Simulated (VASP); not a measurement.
# AsP (P1) in VASP: a series of runs

Runs on AsP. Level: PBEsol. Tasks: single point.

Program: VASP 6.6.1. These are calculated values, not measurements. Logs are shortened: lines on timing, memory, paths and dates and some standing lists are left out, and cuts for length are marked.

### 1 The cell of the first run

The typed cell holds 2 atoms: a = 4.195 Å, b = 4.132 Å, c = 4.364 Å, α = 44.01°, β = 50.64°, γ = 43.61°.

### 2 Single point, PBEsol

INCAR

```
PREC = Accurate
ENCUT = 520
EDIFF = 1E-6
ISMEAR = 0
SIGMA = 0.15
LREAL = F
LASPH = T
NELM = 60
ALGO = Normal
ISIF = 2
LWAVE = F
LCHARG = T
GGA = PS
LELF = T
LVHAR = T
NBANDS = 12
```

KPOINTS

```
regular mesh
0
Gamma
  12 12 12
```

POSCAR

```
AsP
1.0
    1.5866534404      1.0904039362      3.7270222643
   -1.4941412842      0.8076835669      3.7672799659
   -0.1985869439     -2.1072242571      3.8158892588
P As
1 1
Direct
    0.7695356148      0.7723979904      0.7668987314
    0.2304643852      0.2276020096      0.2331012686
```

Potentials or basis: VASP PAW PBE potentials, release 64 (P, As).

Run with:

```
$ cat potpaw_PBE.64/P/POTCAR potpaw_PBE.64/As/POTCAR > POTCAR
$ mpirun -np 1 vasp_std > vasp.out
```

OUTCAR:

```text
PREC = Accurate
   ENCUT = 520
   EDIFF = 1E-6
   ISMEAR = 0
   LREAL = F
   LASPH = T
   NELM = 60
   ISIF = 2
   GGA = PS

 ion  position               nearest neighbor table
   1  0.770  0.772  0.767-   2 2.25   2 2.44   2 2.51   2 2.88
   2  0.230  0.228  0.233-   1 2.25   1 2.44   1 2.51   1 2.88

  LATTYP: Found a triclinic cell.
 ALAT       =     3.1902212360
 B/A-ratio  =     2.4366166755
 C/A-ratio  =     1.1482919690
 COS(alpha) =     0.0065018446
 COS(beta)  =     0.6000156088
 COS(gamma) =     0.7036550848

  Lattice vectors:

 A1 = (  -1.2955543403,   2.9149078240,  -0.0486092929)
 A2 = (  -5.8704903491,   3.4398710216,   3.7589283746)
 A3 = (   1.7852403843,   3.1976281933,  -0.0888669945)

Analysis of symmetry for initial positions (statically):
=====================================================================
 Subroutine PRICEL returns:
 Original cell was already a primitive cell.

 Routine SETGRP: Setting up the symmetry group for a
 triclinic supercell.

 Subroutine GETGRP returns: Found  1 space group operations
 (whereof  1 operations were pure point group operations)
 out of a pool of  2 trial point group operations.

The static configuration has the point symmetry C_1 .

Analysis of symmetry for dynamics (positions and initial velocities):
=====================================================================
 Subroutine PRICEL returns:
 Original cell was already a primitive cell.

 Routine SETGRP: Setting up the symmetry group for a
 triclinic supercell.

 Subroutine GETGRP returns: Found  1 space group operations
 (whereof  1 operations were pure point group operations)
 out of a pool of  2 trial point group operations.

The dynamic configuration has the point symmetry C_1 .

 Subroutine INISYM returns: Found  1 space group operations
 (whereof  1 operations are pure point group operations),
 and found     1 'primitive' translations

----------------------------------------------------------------------------------------

                                     Primitive cell

  volume of cell :      35.2192

  direct lattice vectors                    reciprocal lattice vectors
     1.586653440  1.090403936  3.727022264     0.312912617  0.140643281  0.093951178
    -1.494141284  0.807683567  3.767279966    -0.341135784  0.192924033  0.088783784
    -0.198586944 -2.107224257  3.815889259     0.031164876 -0.327834325  0.082646134

  length of vectors
     4.194895093  4.132458017  4.363581291     0.355698836  0.401840597  0.339524635

  position of ions in fractional coordinates (direct lattice)
     0.769535615  0.772397990  0.766898731
     0.230464385  0.227602010  0.233101269

  ion indices of the primitive-cell ions
   primitive index   ion index
                 1           1
                 2           2

----------------------------------------------------------------------------------------

 KPOINTS: regular mesh

Automatic generation of k-mesh.
 Grid dimensions read from file:
 generate k-points for:   12   12   12

 Generating k-lattice:

  Cartesian coordinates                     Fractional coordinates (reciprocal lattice)
     0.026076051  0.011720273  0.007829265     0.083333333  0.000000000 -0.000000000
    -0.028427982  0.016077003  0.007398649     0.000000000  0.083333333  0.000000000
     0.002597073 -0.027319527  0.006887178     0.000000000 -0.000000000  0.083333333

  Length of vectors
     0.029641570  0.033486716  0.028293720

  Shift w.r.t. Gamma in fractional coordinates (k-lattice)
     0.000000000  0.000000000  0.000000000

 Subroutine IBZKPT returns following result:
 ===========================================

 Found    868 irreducible k-points:

 Following reciprocal coordinates:
            Coordinates               Weight
  0.000000  0.000000  0.000000      1.000000
  0.083333  0.000000  0.000000      2.000000
  0.166667 -0.000000  0.000000      2.000000
  0.250000 -0.000000  0.000000      2.000000
  0.333333 -0.000000 -0.000000      2.000000
  0.416667 -0.000000  0.000000      2.000000
[... 16 lines left out ...]
  0.250000  0.166667 -0.000000      2.000000
  0.333333  0.166667  0.000000      2.000000
 [... further k-points ...]
   k-points           NKPTS =    868   k-points in BZ     NKDIM =    868   number of bands    NBANDS=     12
   number of dos      NEDOS =    301   number of ions     NIONS =      2
   total plane-waves  NPLWV =  32768
   dimension x,y,z NGX =    32 NGY =   32 NGZ =   32
   dimension x,y,z NGXF=    64 NGYF=   64 NGZF=   64
   ions per type =               1   1
   NGX,Y,Z   is equivalent  to a cutoff of  12.68, 12.87, 12.19 a.u.
   NGXF,Y,Z  is equivalent  to a cutoff of  25.36, 25.75, 24.38 a.u.
 SYSTEM =  unknown system
   PREC   = accura    normal or accurate (medium, high low for compatibility)
   ISTART =      0    job   : 0-new  1-cont  2-samecut
   ICHARG =      2    charge: 1-file 2-atom 10-const
   ISPIN  =      1    spin polarized calculation?
   LNONCOLLINEAR =      F non collinear calculations
   LSORBIT =      F    spin-orbit coupling
   LASPH  =      T    aspherical Exc in radial PAW
   ENCUT  =  520.0 eV  38.22 Ry    6.18 a.u.   7.80  7.68  8.11*2*pi/ulx,y,z
   NELM   =     60;   NELMIN=  2; NELMDL= -5     # of ELM steps
   EDIFF  = 0.1E-05   stopping-criterion for ELM
   LREAL  =      F    real-space projection
   EDIFFG = 0.1E-04   stopping-criterion for IOM
   NSW    =      0    number of steps for IOM
   IBRION =     -1    ionic relax: 0-MD 1-quasi-New 2-CG
   NFREE  =      0    steps in history (QN), initial steepest desc. (CG)
   ISIF   =      2    stress and relaxation
   ISYM   =      2    0-nonsym 1-usesym 2-fastsym
   POTIM  = 0.5000    time-step for ionic-motion
   TEBEG  =    0.0;   TEEND  =   0.0 temperature during run
   PSTRESS=    0.0 pullay stress
   NELECT =      10.0000    total number of electrons
   NUPDOWN=      -1.0000    fix difference up-down
   EMIN   =  10.00;   EMAX   =-10.00  energy-range for DOS
   EFERMI =   0.00;   METHOD = LEGACY
   ISMEAR =     0;   SIGMA  =   0.15  broadening in eV -4-tet -1-fermi 0-gaus
   EFERMI_NEDOS =   21; number of points for ismear=-14 and -15
   IALGO  =     38    algorithm
   IMIX   =      4    mixing-type and parameters
     AMIX     =   0.40;   BMIX     =  1.00
     AMIX_MAG =   1.60;   BMIX_MAG =  1.00
  volume/ion in A,a.u.               =      17.61       118.84
  Fermi-wavevector in a.u.,A,eV,Ry     =   1.076007  2.033358 15.752694  1.157790
  Thomas-Fermi vector in A             =   2.211879
   LORBIT       =      0    0 simple, 1 ext, 2 COOP (PROOUT), +10 PAW based schemes
   GGA     = PS    functional components
   LHFCALC =     F    Hartree Fock is set to
   AEXX    =    0.0000 exact exchange contribution
   IVDW    =     0    specifies the selected vdW correction
   LEPSILON=     F    determine dielectric tensor
   LRPA    =     F    only Hartree local field effects (RPA)
 non-spin polarized calculation
 Gauss-broadening in eV      SIGMA  =   0.15
  energy-cutoff  :      520.00
  volume of cell :       35.22
 maximum number of plane-waves:       970
   NGX = 15   NGY = 15   NGZ = 17

 number of electron      10.0000000 magnetization

 Free energy of the ion-electron system (eV)
  ---------------------------------------------------
  ext. energy  EPLUGINS =         0.00000000
  ---------------------------------------------------
  free energy    TOTEN  =       -10.11531853 eV

  energy without entropy =      -10.10632369  energy(sigma->0) =      -10.11082111

 E-fermi :   7.1071     XC(G=0): -10.7782

 val. band max:        7.1044083967   @ k =   0.3333  -0.3333   0.1667
 cond. band min:       7.1098822715   @ k =   0.0833   0.0000   0.4167
 fundamental gap:      0.0054738748
 Fermi energy:         7.1071242218

 k-point     1 :       0.0000    0.0000    0.0000
  band No.  band energies     occupation
      1      -8.6852      2.00000
      2       1.1247      2.00000
      3       2.4410      2.00000
      4       6.1217      2.00000
      5       7.6676      0.00000
      6       9.6695      0.00000
      7      10.2279      0.00000
      8      12.8730      0.00000
      9      13.9150      0.00000
     10      15.5489      0.00000
     11      16.0695      0.00000
     12      16.6584      0.00000

 k-point     2 :       0.0833    0.0000    0.0000
  band No.  band energies     occupation
      1      -8.5687      2.00000
      2       0.9016      2.00000
      3       2.7696      2.00000
      4       5.8685      2.00000
      5       6.8384      1.98872
      6       9.8516      0.00000
      7      10.2666      0.00000
      8      12.6966      0.00000
      9      13.9337      0.00000
     10      15.1798      0.00000
     11      16.4686      0.00000
     12      17.2452      0.00000

 k-point     3 :       0.1667   -0.0000    0.0000
  band No.  band energies     occupation
      1      -8.2211      2.00000
      2       0.4256      2.00000
      3       3.4587      2.00000
      4       4.6459      2.00000
      5       6.4223      2.00000
      6       9.2731      0.00000
      7      10.0576      0.00000
      8      12.2598      0.00000
      9      13.9624      0.00000
     10      15.2558      0.00000
     11      17.0079      0.00000
     12      17.7666      0.00000

 k-point     4 :       0.2500   -0.0000    0.0000
  band No.  band energies     occupation
      1      -7.6506      2.00000
      2      -0.3291      2.00000
      3       3.3254      2.00000
      4       4.4525      2.00000
      5       6.4038      2.00000
      6       7.9562      0.00000
      7      10.0841      0.00000
      8      11.4434      0.00000
      9      13.7661      0.00000
     10      15.2222      0.00000
     11      18.5515      0.00000
     12      19.2940      0.00000

 k-point     5 :       0.3333   -0.0000   -0.0000
  band No.  band energies     occupation
      1      -6.8791      2.00000
      2      -1.4684      2.00000
      3       2.8105      2.00000
      4       5.2460      2.00000
      5       6.5089      2.00000
      6       6.8473      1.98572
      7       9.9740      0.00000
      8      10.5120      0.00000
      9      13.5832      0.00000
     10      15.7900      0.00000
     11      18.1543      0.00000
     12      21.1385      0.00000
[... 228 lines left out ...]
      1      -8.2466      2.00000
      2       0.5488      2.00000
      3       2.8088      2.00000
      4       5.1595      2.00000
      5       7.0114      1.63341
      6       8.9559      0.00000
      7      10.0124      0.00000
      8      13.2345      0.00000
      9      13.5028      0.00000
     10      14.6782      0.00000
     11      15.7634      0.00000
     12      17.3107      0.00000

 k-point    22 :       0.1667    0.1667   -0.0000
  band No.  band energies     occupation
      1      -8.1789      2.00000
      2       0.0397      2.00000
      3       2.7443      2.00000
      4       5.2634      2.00000
      5       7.0177      1.60078
      6       8.4607      0.00000
      7      10.6870      0.00000
      8      13.1188      0.00000
      9      13.8976      0.00000
     10      15.8307      0.00000
     11      16.5023      0.00000
     12      17.8531      0.00000

 k-point    23 :       0.2500    0.1667   -0.0000
  band No.  band energies     occupation
      1      -7.8826      2.00000
      2      -0.3926      2.00000
      3       2.6459      2.00000
      4       5.3029      2.00000
      5       5.6241      2.00000
      6       8.4538      0.00000
      7      10.8649      0.00000
      8      13.8018      0.00000
      9      14.4606      0.00000
     10      15.6025      0.00000
     11      17.9579      0.00000
     12      19.5731      0.00000

 k-point    24 :       0.3333    0.1667    0.0000
  band No.  band energies     occupation
      1      -7.3644      2.00000
      2      -0.8283      2.00000
      3       2.5481      2.00000
      4       4.0287      2.00000
      5       5.4068      2.00000
      6       8.9663      0.00000
      7       9.8225      0.00000
      8      14.0505      0.00000
      9      15.4133      0.00000
     10      15.9751      0.00000
     11      18.8508      0.00000
     12      20.1316      0.00000

 [... further k-points ...]

------------------------ aborting loop because EDIFF is reached ----------------------------------------

  FORCE on cell =-STRESS in cart. coord.  units (eV):
  Direction    XX          YY          ZZ          XY          YZ          ZX
  --------------------------------------------------------------------------------------
  -------------------------------------------------------------------------------------
  Total        4.4022723      1.3819957     -0.6241969     -2.3597762     -1.0933753      1.5090715
  in kB      200.2663075     62.8691628    -28.3956997   -107.3499387    -49.7393659     68.6500436
  external PRESSURE =      78.2465902 kB  Pullay stress =       0.0000000 kB

 VOLUME and BASIS-vectors are now :
 -----------------------------------------------------------------------------
  energy-cutoff  :      520.00
  volume of cell :       35.22
      direct lattice vectors                 reciprocal lattice vectors
     1.586653440  1.090403936  3.727022264     0.312912617  0.140643281  0.093951178
    -1.494141284  0.807683567  3.767279966    -0.341135784  0.192924033  0.088783784
    -0.198586944 -2.107224257  3.815889259     0.031164876 -0.327834325  0.082646134

 POSITION                                       TOTAL-FORCE (eV/Angst)
 -----------------------------------------------------------------------------------
     -0.08538     -0.15307      8.70432        -0.561559      0.403333      0.350551
     -0.02069     -0.05607      2.60588         0.561559     -0.403333     -0.350551
 -----------------------------------------------------------------------------------
    total drift:                               -0.000118      0.000069     -0.000170

  FREE ENERGIE OF THE ION-ELECTRON SYSTEM (eV)
  ---------------------------------------------------
  free  energy   TOTEN  =       -10.1153185279 eV

  energy  without entropy=      -10.1063236870  energy(sigma->0) =      -10.11082111
```

Run time: 1.8 min. Hardware: 1 thread of Intel Xeon 6975P-C (Granite Rapids), shared host; peak memory 0.48 GiB.

Results:

| Property | Result |
| --- | --- |
| Free energy | -10.1153 eV |
| Pressure | 7.8 GPa |
| Largest force | 0.775 eV/Å |
| Band gap on the k mesh | zero (bands 5 and 6 overlap by 2.84 eV) |

Forces on the atoms (eV/Å):
```
P   -0.562  0.403  0.351
As   0.562 -0.403 -0.351
```

Stress tensor (GPa, compression positive):
```
 20.03 -10.73   6.87
-10.73   6.29  -4.97
  6.87  -4.97  -2.84
```

Caveat: the stress differs along the axes, from -3 to 20 GPa; the PAW data sets were made with another functional, which shifts forces and pressure a little.

### 3 Single point, PBEsol

INCAR

```
SYSTEM = AsP
PREC     = Accurate       ! precision mode
ENCUT    = 520            ! plane-wave cutoff, eV
EDIFF    = 1E-7           ! SCF threshold, eV
ISMEAR   = 0              ! smearing method
SIGMA    = 0.15           ! smearing width, eV
LREAL    = .False.        ! projectors in reciprocal space
LASPH    = .True.         ! aspherical terms in the spheres
NELM     = 60             ! most SCF steps
ALGO     = Normal         ! electronic algorithm
ISIF     = 2              ! what is computed and relaxed
LWAVE    = .False.        ! write WAVECAR
LCHARG   = .False.        ! write CHGCAR
GGA      = PS             ! functional
NBANDS   = 12             ! bands
```

KPOINTS

```
regular mesh
0
Gamma
  12 12 12
  0 0 0
```

POSCAR

```
AsP
1.0
    1.5866534404      1.0904039362      3.7270222643
   -1.4941412842      0.8076835669      3.7672799659
   -0.1985869439     -2.1072242571      3.8158892588
P As
1 1
Direct
    0.7554996288      0.8038161334      0.7660744930
    0.2445003712      0.1961838666      0.2339255070
```

Potentials or basis: VASP PAW PBE potentials, release 64 (P, As).

Run with:

```
$ cat potpaw_PBE.64/P/POTCAR potpaw_PBE.64/As/POTCAR > POTCAR
$ mpirun -np 1 vasp_std > vasp.out
```

Wall time 2 min (1 thread of Intel Xeon 6975P-C (Granite Rapids), shared host); peak memory 0.48 GiB.

The run converged. Its results:

- Free energy: -10.1897 eV
- Pressure: 12.0 GPa
- Largest force: 0.060 eV/Å
- Band gap on the k mesh: zero (bands 5 and 6 overlap by 2.83 eV)

Forces on the atoms (eV/Å):
```
P   -0.014  0.009 -0.058
As   0.014 -0.009  0.058
```

Stress tensor (GPa, compression positive):
```
25.06 -7.10  2.92
-7.10  9.43 -2.85
 2.92 -2.85  1.56
```

Levels at points of the mesh, in eV from the Fermi level:
```
           k point  band 3  band 4  band 5  band 6  band 7  band 8
(0.00, 0.00, 0.00)   -4.38   -1.71    0.12    2.01    3.33    5.32
(0.50, 0.00, 0.00)   -4.58   -2.08   -1.06    0.73    1.46    3.50
(0.00, 0.50, 0.00)   -4.59   -3.51   -1.56   -1.18   -0.36    0.75
(0.50, 0.50, 0.00)   -6.07   -5.62   -1.67    2.87    6.14    6.23
(0.00, 0.00, 0.50)   -4.15   -1.44   -0.65   -0.02    1.90    4.03
(0.50, 0.00, 0.50)   -6.37   -5.34   -3.82    0.05    4.19    5.63
(0.00, 0.50, 0.50)   -5.50   -5.29   -2.29    2.37    5.47    6.02
(0.50, 0.50, 0.50)   -1.65    0.07    1.00    2.12    2.62    4.81
```

Caveat: the stress differs along the axes, from 2 to 25 GPa; the PAW data sets were made with another functional, which shifts forces and pressure a little.
